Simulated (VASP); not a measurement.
# NbRh (P4/mmm) in VASP: electric field gradients with PBEsol

Aim: the electric field gradients of NbRh with PBEsol.

Program: VASP 6.6.1. These are calculated values, not measurements. Logs are shortened: lines on timing, memory, paths and dates and some standing lists are left out, and cuts for length are marked.

### 1 The cell of the first run

It takes space group P4/mmm (No. 123, tetragonal). Conventional cell: a = 2.830 Å, b = 2.830 Å, c = 3.833 Å, α = 90.00°, β = 90.00°, γ = 90.00°. Nb (site symmetry 4/mmm) has 8 Rh at 2.77 Å and 4 Nb at 2.83 Å within 3.7 Å. Within 3.7 Å of Rh (site symmetry 4/mmm) lie 8 Nb at 2.77 Å and 4 Rh at 2.83 Å.

### 2 Electric field gradients, PBEsol

INCAR reads:

```
PREC = Accurate
ENCUT = 400
EDIFF = 1E-8
ISMEAR = -1
SIGMA = 0.15
LREAL = F
LASPH = T
NELM = 120
ALGO = Normal
ISIF = 2
LWAVE = F
LCHARG = F
GGA = PS
LEFG = T
NBANDS = 21
GGA_COMPAT = F
```

KPOINTS reads:

```
Automatic mesh
0
Gamma
  14 14 12
```

POSCAR reads:

```
NbRh
1.0
    2.8297140602      0.0000000000      0.0000000000
    0.0000000000      2.8297140602      0.0000000000
    0.0000000000      0.0000000000      3.8334927931
Nb Rh
1 1
Direct
    0.0000000000      0.0000000000      0.0000000000
    0.5000000000      0.5000000000      0.5000000000
```

Potentials or basis: VASP PAW PBE potentials, release 64 (Nb_sv, Rh_pv).

Started as:

```sh
> cat potpaw_PBE.64/Nb_sv/POTCAR potpaw_PBE.64/Rh_pv/POTCAR > POTCAR
> mpirun -np 1 vasp_std > vasp.out
```

OUTCAR:

```text
PREC = Accurate
   ENCUT = 400
   EDIFF = 1E-8
   ISMEAR = -1
   LREAL = F
   LASPH = T
   NELM = 120
   ISIF = 2
   GGA = PS

 ion  position               nearest neighbor table
   1  0.000  0.000  0.000-   2 2.77   2 2.77   2 2.77   2 2.77   2 2.77   2 2.77   2 2.77   2 2.77

   2  0.500  0.500  0.500-   1 2.77   1 2.77   1 2.77   1 2.77   1 2.77   1 2.77   1 2.77   1 2.77

  LATTYP: Found a simple tetragonal cell.
 ALAT       =     2.8297140602
 C/A-ratio  =     1.3547279731

  Lattice vectors:

 A1 = (   2.8297140602,   0.0000000000,   0.0000000000)
 A2 = (   0.0000000000,   2.8297140602,   0.0000000000)
 A3 = (   0.0000000000,   0.0000000000,   3.8334927931)

Analysis of symmetry for initial positions (statically):
=====================================================================
 Subroutine PRICEL returns:
 Original cell was already a primitive cell.

 Routine SETGRP: Setting up the symmetry group for a
 simple tetragonal supercell.

 Subroutine GETGRP returns: Found 16 space group operations
 (whereof 16 operations were pure point group operations)
 out of a pool of 16 trial point group operations.

The static configuration has the point symmetry D_4h.

Analysis of symmetry for dynamics (positions and initial velocities):
=====================================================================
 Subroutine PRICEL returns:
 Original cell was already a primitive cell.

 Routine SETGRP: Setting up the symmetry group for a
 simple tetragonal supercell.

 Subroutine GETGRP returns: Found 16 space group operations
 (whereof 16 operations were pure point group operations)
 out of a pool of 16 trial point group operations.

The dynamic configuration has the point symmetry D_4h.

 Subroutine INISYM returns: Found 16 space group operations
 (whereof 16 operations are pure point group operations),
 and found     1 'primitive' translations

----------------------------------------------------------------------------------------

                                     Primitive cell

  volume of cell :      30.6959

  direct lattice vectors                    reciprocal lattice vectors
     2.829714060  0.000000000  0.000000000     0.353392597  0.000000000  0.000000000
     0.000000000  2.829714060  0.000000000     0.000000000  0.353392597  0.000000000
     0.000000000  0.000000000  3.833492793     0.000000000  0.000000000  0.260858714

  length of vectors
     2.829714060  2.829714060  3.833492793     0.353392597  0.353392597  0.260858714

  position of ions in fractional coordinates (direct lattice)
     0.000000000  0.000000000  0.000000000
     0.500000000  0.500000000  0.500000000

  ion indices of the primitive-cell ions
   primitive index   ion index
                 1           1
                 2           2

----------------------------------------------------------------------------------------

 KPOINTS: Automatic mesh

Automatic generation of k-mesh.
 Grid dimensions read from file:
 generate k-points for:   14   14   12

 Generating k-lattice:

  Cartesian coordinates                     Fractional coordinates (reciprocal lattice)
     0.025242328  0.000000000  0.000000000     0.071428571  0.000000000  0.000000000
     0.000000000  0.025242328  0.000000000     0.000000000  0.071428571  0.000000000
     0.000000000  0.000000000  0.021738226     0.000000000  0.000000000  0.083333333

  Length of vectors
     0.025242328  0.025242328  0.021738226

  Shift w.r.t. Gamma in fractional coordinates (k-lattice)
     0.000000000  0.000000000  0.000000000

 Subroutine IBZKPT returns following result:
 ===========================================

 Found    252 irreducible k-points:

 Following reciprocal coordinates:
            Coordinates               Weight
  0.000000  0.000000  0.000000      1.000000
  0.071429  0.000000  0.000000      4.000000
  0.142857  0.000000  0.000000      4.000000
  0.214286  0.000000  0.000000      4.000000
  0.285714  0.000000  0.000000      4.000000
  0.357143  0.000000  0.000000      4.000000
[... 16 lines left out ...]
  0.285714  0.214286  0.000000      8.000000
  0.357143  0.214286  0.000000      8.000000
 [... further k-points ...]
   k-points           NKPTS =    252   k-points in BZ     NKDIM =    252   number of bands    NBANDS=     21
   number of dos      NEDOS =    301   number of ions     NIONS =      2
   total plane-waves  NPLWV =   9072
   dimension x,y,z NGX =    18 NGY =   18 NGZ =   28
   dimension x,y,z NGXF=    36 NGYF=   36 NGZF=   56
   ions per type =               1   1
   NGX,Y,Z   is equivalent  to a cutoff of  10.58, 10.58, 12.14 a.u.
   NGXF,Y,Z  is equivalent  to a cutoff of  21.15, 21.15, 24.29 a.u.
 SYSTEM =  unknown system
   PREC   = accura    normal or accurate (medium, high low for compatibility)
   ISTART =      0    job   : 0-new  1-cont  2-samecut
   ICHARG =      2    charge: 1-file 2-atom 10-const
   ISPIN  =      1    spin polarized calculation?
   LNONCOLLINEAR =      F non collinear calculations
   LSORBIT =      F    spin-orbit coupling
   LASPH  =      T    aspherical Exc in radial PAW
   ENCUT  =  400.0 eV  29.40 Ry    5.42 a.u.   4.61  4.61  6.25*2*pi/ulx,y,z
   NELM   =    120;   NELMIN=  2; NELMDL= -5     # of ELM steps
   EDIFF  = 0.1E-07   stopping-criterion for ELM
   LREAL  =      F    real-space projection
   EDIFFG = 0.1E-06   stopping-criterion for IOM
   NSW    =      0    number of steps for IOM
   IBRION =     -1    ionic relax: 0-MD 1-quasi-New 2-CG
   NFREE  =      0    steps in history (QN), initial steepest desc. (CG)
   ISIF   =      2    stress and relaxation
   ISYM   =      2    0-nonsym 1-usesym 2-fastsym
   POTIM  = 0.5000    time-step for ionic-motion
   TEBEG  =    0.0;   TEEND  =   0.0 temperature during run
   PSTRESS=    0.0 pullay stress
   NELECT =      28.0000    total number of electrons
   NUPDOWN=      -1.0000    fix difference up-down
   EMIN   =  10.00;   EMAX   =-10.00  energy-range for DOS
   EFERMI =   0.00;   METHOD = LEGACY
   ISMEAR =    -1;   SIGMA  =   0.15  broadening in eV -4-tet -1-fermi 0-gaus
   EFERMI_NEDOS =   21; number of points for ismear=-14 and -15
   IALGO  =     38    algorithm
   IMIX   =      4    mixing-type and parameters
     AMIX     =   0.40;   BMIX     =  1.00
     AMIX_MAG =   1.60;   BMIX_MAG =  1.00
  volume/ion in A,a.u.               =      15.35       103.57
  Fermi-wavevector in a.u.,A,eV,Ry     =   1.587697  3.000312 34.297313  2.520781
  Thomas-Fermi vector in A             =   2.686815
   LORBIT       =      0    0 simple, 1 ext, 2 COOP (PROOUT), +10 PAW based schemes
   GGA     = PS    functional components
   LHFCALC =     F    Hartree Fock is set to
   AEXX    =    0.0000 exact exchange contribution
   IVDW    =     0    specifies the selected vdW correction
   LEPSILON=     F    determine dielectric tensor
   LRPA    =     F    only Hartree local field effects (RPA)
 non-spin polarized calculation
  energy-cutoff  :      400.00
  volume of cell :       30.70
 maximum number of plane-waves:       580
   NGX =  9   NGY =  9   NGZ = 13

 number of electron      28.0000008 magnetization

 Free energy of the ion-electron system (eV)
  ---------------------------------------------------
  ext. energy  EPLUGINS =         0.00000000
  ---------------------------------------------------
  free energy    TOTEN  =       -20.00374552 eV

  energy without entropy =      -19.87753796  energy(sigma->0) =      -19.94064174

 E-fermi :  12.0212     XC(G=0): -13.5187

 val. band max:       12.0199393643   @ k =   0.5000   0.2857   0.1667
 cond. band min:      12.0262494622   @ k =   0.3571   0.3571   0.2500
 fundamental gap:      0.0063100979
 Fermi energy:        12.0211943337

 k-point     1 :       0.0000    0.0000    0.0000
  band No.  band energies     occupation
      1     -42.7524      2.00000
      2     -34.4136      2.00000
      3     -34.1913      2.00000
      4     -34.1913      2.00000
      5     -18.8520      2.00000
      6     -18.2939      2.00000
[... 13 lines left out ...]
     20      24.1200      0.00000
     21      24.1200      0.00000

 k-point     2 :       0.0714    0.0000    0.0000
  band No.  band energies     occupation
      1     -42.7467      2.00000
      2     -34.4121      2.00000
      3     -34.2027      2.00000
      4     -34.1902      2.00000
      5     -18.8479      2.00000
      6     -18.3493      2.00000
[... 13 lines left out ...]
     20      23.6007      0.00000
     21      24.4884      0.00000
[... 487 lines left out ...]
      5     -18.8996      2.00000
      6     -18.7589      2.00000
[... 13 lines left out ...]
     20      23.2031      0.00000
     21      23.9996      0.00000

 k-point    24 :       0.3571    0.2143    0.0000
  band No.  band energies     occupation
      1     -42.6112      2.00000
      2     -34.3792      2.00000
      3     -34.3713      2.00000
      4     -34.2657      2.00000
      5     -19.0972      2.00000
      6     -18.7386      2.00000
[... 13 lines left out ...]
     20      24.2843      0.00000
     21      24.4060      0.00000

 [... further k-points ...]
[... 5 lines left out ...]
  --------------------------------------------------------------------------------------
  -------------------------------------------------------------------------------------
  Total       -0.1956117     -0.1956117     -0.1992311      0.0000000      0.0000000      0.0000000
  in kB      -10.2099977    -10.2099977    -10.3989134      0.0000000      0.0000000      0.0000000
  external PRESSURE =     -10.2729696 kB  Pullay stress =       0.0000000 kB

 VOLUME and BASIS-vectors are now :
 -----------------------------------------------------------------------------
  energy-cutoff  :      400.00
  volume of cell :       30.70
      direct lattice vectors                 reciprocal lattice vectors
     2.829714060  0.000000000  0.000000000     0.353392597  0.000000000  0.000000000
     0.000000000  2.829714060  0.000000000     0.000000000  0.353392597  0.000000000
     0.000000000  0.000000000  3.833492793     0.000000000  0.000000000  0.260858714

 POSITION                                       TOTAL-FORCE (eV/Angst)
 -----------------------------------------------------------------------------------
      0.00000      0.00000      0.00000         0.000000      0.000000      0.000000
      1.41486      1.41486      1.91675         0.000000      0.000000      0.000000
 -----------------------------------------------------------------------------------
    total drift:                                0.000000     -0.000000     -0.000000

  FREE ENERGIE OF THE ION-ELECTRON SYSTEM (eV)
  ---------------------------------------------------
  free  energy   TOTEN  =       -20.0037455180 eV

  energy  without entropy=      -19.8775379640  energy(sigma->0) =      -19.94064174

 Electric field gradients (V/A^2)
---------------------------------------------------------------------
 ion       V_xx      V_yy      V_zz      V_xy      V_xz      V_yz
---------------------------------------------------------------------
   1      12.170    12.170   -24.340     0.000     0.000    -0.000
   2     -14.113   -14.113    28.226     0.000    -0.000     0.000
---------------------------------------------------------------------

 Electric field gradients after diagonalization (V/A^2)
 (convention: |V_zz| > |V_xx| > |V_yy|)
----------------------------------------------------------------------
 ion       V_xx      V_yy      V_zz     asymmetry (V_yy - V_xx)/ V_zz
----------------------------------------------------------------------
   1      12.170    12.170   -24.340       0.000
   2     -14.113   -14.113    28.226       0.000
----------------------------------------------------------------------

           NMR quadrupolar parameters

 Cq : quadrupolar parameter    Cq=e*Q*V_zz/h
 eta: asymmetry parameters     (V_yy - V_xx)/ V_zz
 Q  : nuclear electric quadrupole moment in mb (millibarn)
----------------------------------------------------------------------
 ion       Cq(MHz)       eta       Q (mb)
----------------------------------------------------------------------
   1      -0.059       0.000       1.000
   2       0.068       0.000       1.000
----------------------------------------------------------------------
```

Run time: 64 s. Hardware: 1 thread of Intel Xeon Platinum 8488C (Sapphire Rapids), shared host; peak memory 0.21 GiB.

What came out:

| Property | Result |
| --- | --- |
| Free energy | -20.0037 eV |
| Pressure | -1.0 GPa |
| Band gap on the k mesh | zero (band 14 reaches 15.44 eV, above the bottom of band 15 at 10.62 eV) |

Electric field gradients, principal values (V/Å²):
```csv
atom,least,middle,greatest (by size)
1 Nb,12.170,12.170,-24.340
2 Rh,-14.113,-14.113,28.226
```

Caveat: without QUAD_EFG the Cq values of the log hold for a quadrupole moment of 1 mb, not for the nuclei; the PAW data sets were made with another functional, which shifts forces and pressure a little.
